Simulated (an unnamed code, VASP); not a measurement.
# Cross-check of GdPtN between VASP and the unnamed code

Wanted: the spread between two codes on one cell, functional and k mesh. The cell is invented: Sites of the GdPPt structure (space group 187) filled with other elements, volume scaled by an estimate. It may not be a known or stable phase.

Main program and level: unnamed code; plane waves, with VASP 6.6.1 beside it; relaxation of cell and atoms at r2SCAN, DFT+U.

## 1. The starting structure

The structure is hexagonal, space group P-6m2 (No. 187). Conventional cell: a = 3.810 Å, b = 3.810 Å, c = 3.660 Å, α = 90.00°, β = 90.00°, γ = 120.00°. Nearest to Pt lie 3 N at 2.20 Å. Gd has 6 Pt at 2.86 Å and 6 N at 2.86 Å nearest. N has 3 Pt at 2.20 Å and 6 Gd at 2.86 Å nearest. Sites of the GdPPt structure (space group 187) filled with other elements, volume scaled by an estimate. Farther neighbours and most contacts between anions are not listed.

As a file:

```
Pt Gd N
1.0
     3.81048    0.00000    0.00000
    -1.90524    3.29997    0.00000
     0.00000    0.00000    3.66038
Pt Gd N
1 1 1
Cartesian
  0.0000 2.2000 1.8302
  0.0000 0.0000 0.0000
  1.9052 1.1000 1.8302
```

## 2. VASP: relaxation of cell and atoms, r2SCAN, DFT+U

The relaxed volume is the usual yardstick between codes: its relative difference is about their pressure difference at one cell divided by the bulk modulus.

Lines of VASP's logs that name or quote its potential files are left out.

Input file INCAR:

```
SYSTEM = GdPtN
PREC = Accurate
ENCUT = 520
EDIFF = 1E-06
NELM = 100
ISMEAR = 0
SIGMA = 0.05
LREAL = .FALSE.
ALGO = Normal
METAGGA = R2SCAN
LASPH = .TRUE.
NBANDS = 24
ISPIN = 2
MAGMOM = 0 7 0
LDAU = .TRUE.
LDAUTYPE = 2
LDAUL = 2 3 -1
LDAUU = 5.3 4 0
LDAUJ = 0 0 0
LDAUPRINT = 1
LMAXMIX = 6
LORBIT = 11
LWAVE = .FALSE.
LCHARG = .FALSE.
IBRION = 2
NSW = 60
ISIF = 3
EDIFFG = -0.01
```

Input file POSCAR:

```
GdPtN
1.0
    3.8104810000      0.0000000000      0.0000000000
   -1.9052400000      3.2999730000      0.0000000000
    0.0000000000      0.0000000000      3.6603820000
Pt Gd N
1 1 1
Direct
    0.3333333300      0.6666666700      0.5000000000
    0.0000000000      0.0000000000      0.0000000000
    0.6666666700      0.3333333300      0.5000000000
```

Input file KPOINTS:

```
Automatic mesh
0
Gamma
7 7 6
0 0 0
```

The projector-augmented-wave data sets are Pt, Gd and N (PBE family, release 64).

Command:

```sh
mpirun -np 1 vasp_std
```

Numbers of over 12 decimals in the logs are rounded to 6 here.

The program printed:

```text
[banner, memory and clock lines left out]
running    1 mpi-ranks, on    1 nodes
 distrk:  each k-point on    1 cores,    1 groups
 distr:  one band on    1 cores,    1 groups

 POSCAR found type information on POSCAR PtGdN
 POSCAR found :  3 types and       3 ions
|                                                                             |
|               ----> ADVICE to this user running VASP <----                  |
|                                                                             |
|     You enforced a specific xc type in the INCAR file but a different       |
|     [... a line on the potential file left out ...]
|     I HOPE YOU KNOW WHAT YOU ARE DOING!                                     |
|                                                                             |

 LDA part: xc-table for (None), standard interpolation
 POSCAR, INCAR and KPOINTS ok, starting setup
 FFT: planning ... GRIDC
 FFT: planning ... GRID_SOFT
 FFT: planning ... GRID
 WAVECAR not read
 entering main loop
       N       E                     dE             d eps       ncg     rms          rms(c)
DAV:   1     0.139321019597E+03    0.13932E+03   -0.13852E+04  4424   0.717E+03
DAV:   2    -0.799672196083E+02   -0.21929E+03   -0.18380E+03  4624   0.609E+02
DAV:   3    -0.103651459302E+03   -0.23684E+02   -0.23103E+02  4768   0.152E+02
DAV:   4    -0.106217322922E+03   -0.25659E+01   -0.25402E+01  5888   0.347E+01
DAV:   5    -0.106475571515E+03   -0.25825E+00   -0.25749E+00  5328   0.114E+01    0.791E+01
DAV:   6    -0.987633694042E+02    0.77122E+01   -0.43292E+01  4120   0.316E+02    0.107E+02
DAV:   7    -0.995911379827E+02   -0.82777E+00   -0.50479E+00  4944   0.175E+01    0.879E+01
DAV:   8    -0.997680860684E+02   -0.17695E+00   -0.47783E+00  5648   0.334E+01    0.422E+01
DAV:   9    -0.996657494153E+02    0.10234E+00   -0.20288E+00  5272   0.234E+01    0.108E+01
DAV:  10    -0.997067662209E+02   -0.41017E-01   -0.64921E-01  5096   0.909E+00    0.825E+00
DAV:  11    -0.996974121967E+02    0.93540E-02   -0.63217E-02  4872   0.202E+00    0.552E+00
DAV:  12    -0.996911329122E+02    0.62793E-02   -0.17183E-02  5368   0.934E-01    0.417E+00
DAV:  13    -0.996911894932E+02   -0.56581E-04   -0.39214E-03  5232   0.736E-01    0.244E+00
DAV:  14    -0.996910023892E+02    0.18710E-03   -0.92958E-04  5936   0.246E-01    0.167E+00
DAV:  15    -0.996906447891E+02    0.35760E-03   -0.34014E-04  5088   0.138E-01    0.133E+00
DAV:  16    -0.996902513253E+02    0.39346E-03   -0.10537E-03  4944   0.246E-01    0.391E-01
DAV:  17    -0.996902380806E+02    0.13245E-04   -0.25367E-04  4912   0.132E-01    0.114E-01
DAV:  18    -0.996902384069E+02   -0.32625E-06   -0.74991E-05  5424   0.759E-02    0.493E-02
DAV:  19    -0.996902371695E+02    0.12374E-05   -0.26473E-05  4968   0.485E-02    0.703E-02
DAV:  20    -0.996902380173E+02   -0.84782E-06   -0.24199E-06  3248   0.162E-02
   1 F= -.99690238E+02 E0= -.99689372E+02  d E =-.996902E+02  mag=     7.1637
[... from here on, the cycles between the ionic steps are left out ...]
   2 F= -.99730875E+02 E0= -.99730140E+02  d E =-.406368E-01  mag=     7.0931
   3 F= -.99734214E+02 E0= -.99733563E+02  d E =-.439755E-01  mag=     7.1078
   4 F= -.99738978E+02 E0= -.99738282E+02  d E =-.476447E-02  mag=     7.0915
   5 F= -.99741226E+02 E0= -.99740476E+02  d E =-.701227E-02  mag=     7.0968
   6 F= -.99741221E+02 E0= -.99740473E+02  d E =-.700785E-02  mag=     7.0968
   7 F= -.99740627E+02 E0= -.99739911E+02  d E =-.641391E-02  mag=     7.0939
   8 F= -.99741201E+02 E0= -.99740457E+02  d E =-.698748E-02  mag=     7.0961
   9 F= -.99741225E+02 E0= -.99740487E+02  d E =-.240004E-04  mag=     7.0953
  10 F= -.99741249E+02 E0= -.99740507E+02  d E =-.480101E-04  mag=     7.0956
 curvature:  -0.21 expect dE=-0.573E-04 dE for cont linesearch -0.553E-04
 ZBRENT: interpolating
 opt :   0.2436  next Energy=   -99.741221 (dE=-0.201E-04)
 bond charge predicted
       N       E                     dE             d eps       ncg     rms          rms(c)
DAV:   1    -0.997414891425E+02   -0.23918E-03   -0.38211E-03  5296   0.186E+00    0.107E+00
DAV:   2    -0.997412062921E+02    0.28285E-03   -0.83444E-04  4560   0.983E-01    0.819E-01
DAV:   3    -0.997412335674E+02   -0.27275E-04   -0.10971E-04  5712   0.275E-01    0.384E-01
DAV:   4    -0.997412346936E+02   -0.11263E-05   -0.12549E-05  5752   0.790E-02    0.249E-01
DAV:   5    -0.997412345806E+02    0.11303E-06   -0.34436E-06  3808   0.571E-02
  11 F= -.99741235E+02 E0= -.99740491E+02  d E =-.335643E-04  mag=     7.0959
 curvature:  -0.08 expect dE=-0.258E-05 dE for cont linesearch -0.225E-05
 trial: gam= 0.00000 g(F)=  0.491E-43 g(S)=  0.336E-04 ort =-0.695E-04 (trialstep = 0.764E+00)
 search vector abs. value=  0.336E-04
 reached required accuracy - stopping structural energy minimisation
```

Parts of OUTCAR (step 2):

```text
ion  position               nearest neighbor table
   1  0.333  0.667  0.500-   3 2.20   3 2.20   3 2.20   2 2.86   2 2.86   2 2.86   2 2.86   2 2.86
                             2 2.86
   2  0.000  0.000  0.000-   1 2.86   1 2.86   1 2.86   1 2.86   1 2.86   1 2.86
   3  0.667  0.333  0.500-   1 2.20   1 2.20   1 2.20

  LATTYP: Found a hexagonal cell.
 ALAT       =     3.8104810000
 C/A-ratio  =     0.9606089100

 Subroutine GETGRP returns: Found 12 space group operations
 (whereof 12 operations were pure point group operations)

The static configuration has the point symmetry D_3h.

 Found     32 irreducible k-points:

   k-points           NKPTS =     32   k-points in BZ     NKDIM =     32   number of bands    NBANDS=     24

   dimension x,y,z NGX =    28 NGY =   28 NGZ =   28
   dimension x,y,z NGXF=    56 NGYF=   56 NGZF=   56

   ENCUT  =  520.0 eV  38.22 Ry    6.18 a.u.   7.08  7.08  6.81*2*pi/ulx,y,z

   NELECT =      33.0000    total number of electrons

 k-points in reciprocal lattice and weights: Automatic mesh
   0.00000000  0.00000000  0.00000000       0.003
   0.14285714  0.00000000  0.00000000       0.020
   0.28571429  0.00000000  0.00000000       0.020
   0.42857143 -0.00000000  0.00000000       0.020
   0.14285714  0.14285714  0.00000000       0.020
   0.28571429  0.14285714  0.00000000       0.041
   0.42857143  0.14285714  0.00000000       0.020
   0.28571429  0.28571429  0.00000000       0.020
   0.00000000  0.00000000  0.16666667       0.007
[...]
0.42857143  0.14285714  0.50000000       0.020
   0.28571429  0.28571429  0.50000000       0.020

atom =   1  type =  1  l = 2

 onsite density matrix

spin component  1

  0.8724  0.0000 -0.0000 -0.0000  0.0000
  0.0000  0.9148 -0.0000  0.0000  0.0000
 -0.0000 -0.0000  0.8194  0.0000 -0.0000
 -0.0000  0.0000  0.0000  0.9148 -0.0000
  0.0000  0.0000 -0.0000 -0.0000  0.8724

spin component  2

  0.8902  0.0000 -0.0000 -0.0000  0.0000
  0.0000  0.9260  0.0000  0.0000  0.0000
 -0.0000  0.0000  0.8387 -0.0000 -0.0000
 -0.0000  0.0000 -0.0000  0.9260  0.0000
  0.0000  0.0000 -0.0000  0.0000  0.8902

 occupancies and eigenvectors

  o =  0.8194  v = -0.0000 -0.0000 -1.0000  0.0000 -0.0000  0.0000  0.0000  0.0000  0.0000  0.0000      0.0000  0.0000  0.0000  0.0000  0.0000  0.0000  0.0000  0.0000  0.0000  0.0000
  o =  0.8387  v =  0.0000  0.0000  0.0000  0.0000  0.0000 -0.0000  0.0000 -1.0000 -0.0000 -0.0000      0.0000  0.0000  0.0000  0.0000  0.0000  0.0000  0.0000  0.0000  0.0000  0.0000
  o =  0.8724  v = -0.5691 -0.0000 -0.0000 -0.0000  0.8223  0.0000  0.0000  0.0000  0.0000  0.0000      0.0000  0.0000  0.0000  0.0000  0.0000  0.0000  0.0000  0.0000  0.0000  0.0000
  o =  0.8724  v = -0.8223  0.0000  0.0000 -0.0000 -0.5691  0.0000  0.0000  0.0000  0.0000  0.0000      0.0000  0.0000  0.0000  0.0000  0.0000  0.0000  0.0000  0.0000  0.0000  0.0000
  o =  0.8902  v =  0.0000  0.0000  0.0000  0.0000  0.0000 -0.5703 -0.0000  0.0000 -0.0000  0.8215      0.0000  0.0000  0.0000  0.0000  0.0000  0.0000  0.0000  0.0000  0.0000  0.0000
  o =  0.8902  v =  0.0000  0.0000  0.0000  0.0000  0.0000 -0.8215  0.0000  0.0000 -0.0000 -0.5703      0.0000  0.0000  0.0000  0.0000  0.0000  0.0000  0.0000  0.0000  0.0000  0.0000
  o =  0.9148  v =  0.0000  0.8859 -0.0000 -0.4638  0.0000  0.0000  0.0000  0.0000  0.0000  0.0000      0.0000  0.0000  0.0000  0.0000  0.0000  0.0000  0.0000  0.0000  0.0000  0.0000
  o =  0.9148  v = -0.0000  0.4638 -0.0000  0.8859  0.0000  0.0000  0.0000  0.0000  0.0000  0.0000      0.0000  0.0000  0.0000  0.0000  0.0000  0.0000  0.0000  0.0000  0.0000  0.0000
  o =  0.9260  v =  0.0000  0.0000  0.0000  0.0000  0.0000  0.0000  0.8859  0.0000 -0.4638  0.0000      0.0000  0.0000  0.0000  0.0000  0.0000  0.0000  0.0000  0.0000  0.0000  0.0000
[...]
o =  0.0066  v =  0.0000  0.0000  0.0000  0.0000  0.0000  0.0000  0.0000  0.0000  0.0000 -0.4638  0.0000 -0.8859  0.0000  0.0000      0.0000  0.0000  0.0000  0.0000  0.0000  0.0000  0.0000  0.0000  0.0000  0.0000  0.0000  0.0000  0.0000  0.0000
  o =  0.0102  v =  0.0000  0.0000  0.0000  0.0000  0.0000  0.0000  0.0000 -0.0000 -0.2193 -0.0000 -0.0000 -0.0000  0.9757  0.0000      0.0000  0.0000  0.0000  0.0000  0.0000  0.0000  0.0000  0.0000  0.0000  0.0000  0.0000  0.0000  0.0000  0.0000
  o =  0.0102  v =  0.0000  0.0000  0.0000  0.0000  0.0000  0.0000  0.0000 -0.0000 -0.9757 -0.0000  0.0000 -0.0000 -0.2193  0.0000      0.0000  0.0000  0.0000  0.0000  0.0000  0.0000  0.0000  0.0000  0.0000  0.0000  0.0000  0.0000  0.0000  0.0000
  o =  0.9914  v =  0.0000  0.0000  0.0001 -0.0000 -0.0001 -0.0000 -1.0000  0.0000  0.0000  0.0000  0.0000  0.0000  0.0000  0.0000      0.0000  0.0000  0.0000  0.0000  0.0000  0.0000  0.0000  0.0000  0.0000  0.0000  0.0000  0.0000  0.0000  0.0000
  o =  0.9914  v =  0.0000 -0.0001 -0.0000 -1.0000  0.0000 -0.0001  0.0000  0.0000  0.0000  0.0000  0.0000  0.0000  0.0000  0.0000      0.0000  0.0000  0.0000  0.0000  0.0000  0.0000  0.0000  0.0000  0.0000  0.0000  0.0000  0.0000  0.0000  0.0000
  o =  0.9916  v =  1.0000  0.0000  0.0001  0.0000  0.0002 -0.0000  0.0000  0.0000  0.0000  0.0000  0.0000  0.0000  0.0000  0.0000      0.0000  0.0000  0.0000  0.0000  0.0000  0.0000  0.0000  0.0000  0.0000  0.0000  0.0000  0.0000  0.0000  0.0000
  o =  0.9923  v = -0.0000 -0.0000  0.8859 -0.0000 -0.4638 -0.0000  0.0002  0.0000  0.0000  0.0000  0.0000  0.0000  0.0000  0.0000      0.0000  0.0000  0.0000  0.0000  0.0000  0.0000  0.0000  0.0000  0.0000  0.0000  0.0000  0.0000  0.0000  0.0000
  o =  0.9923  v =  0.0002  0.0000 -0.4638 -0.0000 -0.8859  0.0000  0.0000  0.0000  0.0000  0.0000  0.0000  0.0000  0.0000  0.0000      0.0000  0.0000  0.0000  0.0000  0.0000  0.0000  0.0000  0.0000  0.0000  0.0000  0.0000  0.0000  0.0000  0.0000
  o =  0.9932  v =  0.0000 -0.5697 -0.0000 -0.0000  0.0000  0.8218 -0.0000  0.0000  0.0000  0.0000  0.0000  0.0000  0.0000  0.0000      0.0000  0.0000  0.0000  0.0000  0.0000  0.0000  0.0000  0.0000  0.0000  0.0000  0.0000  0.0000  0.0000  0.0000
  o =  0.9932  v = -0.0000 -0.8218 -0.0000  0.0002  0.0000 -0.5697 -0.0000  0.0000  0.0000  0.0000  0.0000  0.0000  0.0000  0.0000      0.0000  0.0000  0.0000  0.0000  0.0000  0.0000  0.0000  0.0000  0.0000  0.0000  0.0000  0.0000  0.0000  0.0000

 average (electrostatic) potential at core
       1 -71.4433       2 -45.8756       3 -65.0240

 E-fermi :   6.9232

 spin component 1
 k-point     1 :       0.0000    0.0000    0.0000
  band No.  band energies     occupation
    ...
     17       2.3285      1.00000
     18       5.0330      1.00000
     19       5.1067      1.00000
     20       6.7529      1.00000
     21       6.7529      1.00000
     22       9.1074      0.00000
     23      10.6558      0.00000
     24      10.6559      0.00000

 k-point     2 :       0.1429    0.0000    0.0000
  band No.  band energies     occupation
    ...
     17       2.2496      1.00000
     18       5.0792      1.00000
     19       5.3334      1.00000
     20       6.6614      1.00000
     21       6.7727      0.99999
     22       8.8572      0.00000
     23      10.5492      0.00000
     24      10.5813      0.00000

 k-point     3 :       0.2857    0.0000    0.0000
  band No.  band energies     occupation
    ...
     16       1.9323      1.00000
     17       2.0756      1.00000
     18       4.4347      1.00000
     19       5.3525      1.00000
     20       6.2210      1.00000
     21       7.6811      0.00000
     22       9.0862      0.00000
     23      10.3619      0.00000
     24      10.7346      0.00000

 k-point     4 :       0.4286   -0.0000    0.0000
  band No.  band energies     occupation
    ...
     16       1.6180      1.00000
     17       1.9386      1.00000
     18       3.0070      1.00000
     19       5.6134      1.00000
     20       5.8742      1.00000
     21       8.3806      0.00000
     22       9.8894      0.00000
     23      10.6462      0.00000
     24      10.8910      0.00000

 k-point     5 :       0.1429    0.1429    0.0000
  band No.  band energies     occupation
    ...
     16       1.8571      1.00000
     17       2.3143      1.00000
     18       4.9914      1.00000
     19       5.2266      1.00000
     20       5.8826      1.00000
     21       7.7437      0.00000
     22       8.8830      0.00000
     23      10.1003      0.00000
     24      10.9548      0.00000

 k-point     6 :       0.2857    0.1429    0.0000
  band No.  band energies     occupation
    ...
     16       1.6491      1.00000
     17       2.3342      1.00000
     18       3.5736      1.00000
     19       5.1728      1.00000
     20       5.7310      1.00000
     21       8.4833      0.00000
     22       9.7812      0.00000
     23       9.9687      0.00000
     24      10.6215      0.00000

  Total       -0.0244073     -0.0244073     -0.0299809     -0.0000000     -0.0000000      0.0000000
  in kB       -0.8491635     -0.8491633     -1.0430760     -0.0000001     -0.0000000      0.0000000
  external PRESSURE =      -0.9138009 kB  Pullay stress =       0.0000000 kB

  energy-cutoff  :      520.00
  volume of cell :       46.05
      direct lattice vectors                 reciprocal lattice vectors
     3.875856973  0.000000010 -0.000000000     0.258007456  0.148960651  0.000000000
    -1.937927970  3.356590231 -0.000000000    -0.000000001  0.297921381  0.000000000
     0.000000000 -0.000000000  3.539751806    -0.000000000  0.000000000  0.282505683

 POSITION                                       TOTAL-FORCE (eV/Angst)
 -----------------------------------------------------------------------------------
      0.00000      2.23773      1.76988        -0.000000     -0.000000     -0.000000
      0.00000      0.00000      0.00000         0.000000      0.000000     -0.000000
      1.93793      1.11886      1.76988        -0.000000      0.000000      0.000000
 -----------------------------------------------------------------------------------
    total drift:                               -0.000006      0.000003      0.000000

  FREE ENERGIE OF THE ION-ELECTRON SYSTEM (eV)
  ---------------------------------------------------
  free  energy   TOTEN  =       -99.7412345806 eV

  energy  without entropy=      -99.7397472256  energy(sigma->0) =      -99.74049090

 reached required accuracy - stopping structural energy minimisation

 total charge
# of ion       s       p       d       f       tot
--------------------------------------------------
    1        0.711   0.513   8.794   0.000  10.018
    2        2.038   5.655   0.531   6.984  15.208
    3        1.268   2.258   0.000   0.000   3.526
--------------------------------------------------
tot          4.017   8.426   9.324   6.984  28.751

 magnetization (x)
# of ion       s       p       d       f       tot
--------------------------------------------------
    1        0.003   0.034  -0.077   0.000  -0.041
    2       -0.007  -0.128   0.098   6.895   6.858
    3       -0.004  -0.073   0.000   0.000  -0.078
--------------------------------------------------
tot         -0.009  -0.167   0.021   6.895   6.740

[... 6 further parts left out ...]
```

CONTCAR:

```
GdPtN
   1.00000000000000
     3.8758569732850852    0.0000000097727952   -0.0000000000000000
    -1.9379279696006135    3.3565902310933282   -0.0000000000000000
     0.0000000000000000   -0.0000000000000000    3.5397518061453042
  Pt              Gd              N
     1     1     1
Direct
     0.3333333300000021    0.6666666699999979    0.5000000000000000
     0.0000000000000000    0.0000000000000000    0.0000000000000000
     0.6666666699999979    0.3333333300000021    0.5000000000000000
```

[end of part 1 of 2]

[Lines on the potential files, build, host, timing and source positions are cut from VASP's logs without a mark.]

[Logs are printed without paths, hosts, clocks, repeated set-up lines and the standing remarks that a program may print on its own settings, such as how far it seeks lower states.]

[Hosts, paths, dates, database ids (printed as entryN), source tags and the programs' standing remarks are cut or masked in the printed files.]
